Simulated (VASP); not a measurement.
A run of VASP 6.6.1 is set up as follows.

INCAR

```
SYSTEM = Li7Be8H24
PREC = Accurate
ENCUT = 520
EDIFF = 1E-6
ISMEAR = -1
SIGMA = 0.05
LREAL = Auto
LASPH = .TRUE.
NELM = 100
ALGO = Fast
ISIF = 2
LWAVE = .FALSE.
LCHARG = .FALSE.
GGA = PE
IVDW = 12
NELECT = 62.0
NBANDS = 56
```

Contents of KPOINTS:

```
Automatic mesh
0
G
  2 2 2
  0 0 0
```

The input POSCAR:

```
Li7Be8H24
1.0
    0.0000000000      6.3622930000      4.4545040000
    4.5814610000      0.0000000000      4.4545040000
    4.5814610000      6.3622930000      0.0000000000
Li Be H
7 8 24
Direct
    0.3927298636      0.0496538451      0.3373842635
    0.5223099390      0.3546451609      0.7655433554
    0.9293696760      0.1311524382      0.8100975255
    0.1846065834      0.3973661794      0.1862031231
    0.1176564374      0.9800190839      0.1039146220
    0.3993825184      0.5719265208      0.3684067048
    0.4787458554      0.9633675650      0.6237025857
    0.1574849130      0.3569382416      0.7610675648
    0.7616178918      0.2941225452      0.2083154325
    0.0367703949      0.0101259599      0.4458857796
    0.6641553461     -0.0816662519     -0.1255602201
    0.7773313059      0.6096918060      0.2944520904
    0.1409865866      0.7198275467      0.8797931857
    0.5411765085      0.4967841713      0.0059375587
   -0.0168274461      0.5649468327      0.5345495944
    0.2303418461      0.1917253470      0.6679349230
   -0.0722215754      0.7723893158      0.1183527423
    0.2394607029      0.8460698073      0.3769679966
    0.4572565126      0.3197548000      0.0389953891
    0.1919528897      0.4576143798      0.9526344470
    0.5504928934      0.7758276128      0.4162811927
    0.1916831588      0.6030854619      0.2679467263
    0.0821405499      0.2060396829      0.4702074793
    0.8681709615      0.4572740263      0.4436831138
    0.5479705261      0.3483806726      0.2210446701
    1.0067850362      0.1257316256      0.2781133487
    0.6103989122      1.0394817479      0.0153346087
    0.7014722407      0.5110757781      0.2459534752
    0.3625094954      0.4265345822      0.6530991853
    0.7298997286      0.4661032383      0.7607106536
    0.8954271453      0.8172887935      0.5008933323
    0.7209924630      1.0708344160      0.3162122052
    0.9350354672      0.2867391680      1.0061671778
    0.7741858734      0.0999855271      0.6988207926
    0.5590965885      0.7248622989      0.9471370917
    0.4751386734      0.0356477127      0.8537847195
    0.1586341507      0.8652284387      0.6639780742
    0.2731160779      0.7918734248      0.8767209384
    0.0788410112      0.5635874163      0.6313589120
```

Potentials or basis: VASP PAW PBE potentials, release 64 (Li_sv, Be, H).

Run with:

```bash
$ cat potpaw_PBE.64/Li_sv/POTCAR potpaw_PBE.64/Be/POTCAR potpaw_PBE.64/H/POTCAR > POTCAR
$ mpirun -np 1 vasp_std > vasp.out
```

Task: What does it give for the band gap on the k mesh?

Result: 2.41 eV, indirect (least direct gap 2.95 eV).

Task: Estimate the dispersion energy per atom.

Result: -0.139 eV.

Task: Estimate the largest force.

Result: 3.144 eV/Å.

Forces in eV/Å, atoms in the order of the input:
```
Li  -0.426 -0.101 -0.040
Li  -0.340 -0.223 -0.071
Li  -0.441 -0.286 -0.198
Li   0.864 -0.366 -0.958
Li  -1.123  0.129 -0.472
Li   0.639 -0.025  0.131
Li  -0.113  0.416  0.248
Be   1.583 -0.320  1.285
Be   1.483 -0.019 -1.770
Be   1.109  0.577 -0.791
Be   0.398 -1.232 -0.482
Be   1.592  1.304  0.404
Be  -0.224 -0.580 -1.600
Be  -0.478  0.970 -0.411
Be  -0.215 -1.693 -0.002
H   -1.688 -0.231 -1.127
H   -0.333 -0.472  0.623
H   -0.209 -0.092  0.623
H    0.329 -0.232  0.021
H    0.764 -0.649  0.260
H   -0.399  0.582 -0.013
H    0.137  0.617 -0.137
H   -0.306  0.395  0.390
H    0.229 -1.671  0.155
H   -0.444 -0.772  0.582
H    0.817 -0.477  0.789
H   -0.001  1.181 -0.578
H   -0.604 -0.477 -0.350
H   -0.863 -0.409  0.464
H   -0.401  0.826  0.601
H    0.132  0.064 -0.454
H    0.180  0.407 -0.302
H   -2.480 -0.495  1.867
H   -1.528 -0.028  1.084
H    0.368  0.586  0.355
H    0.550 -0.701 -0.138
H    0.743  0.735 -1.008
H    0.394  1.537  1.333
H    0.306  1.225 -0.312
```

Caveat: the k mesh is coarse (spacing up to 0.55 Å⁻¹), so the values aren't converged; the cell carries a net charge on a neutralising background, which shifts energy and pressure; the cell is charged against a uniform background, so pressure and absolute levels hang on convention.

Run time: the PBE+D3(BJ) single point behind this (39 atoms in its input) took 19 min of wall time on one MPI rank of Intel Xeon Platinum 8259CL (Skylake/Cascade Lake). The host was shared, so the time is rough.
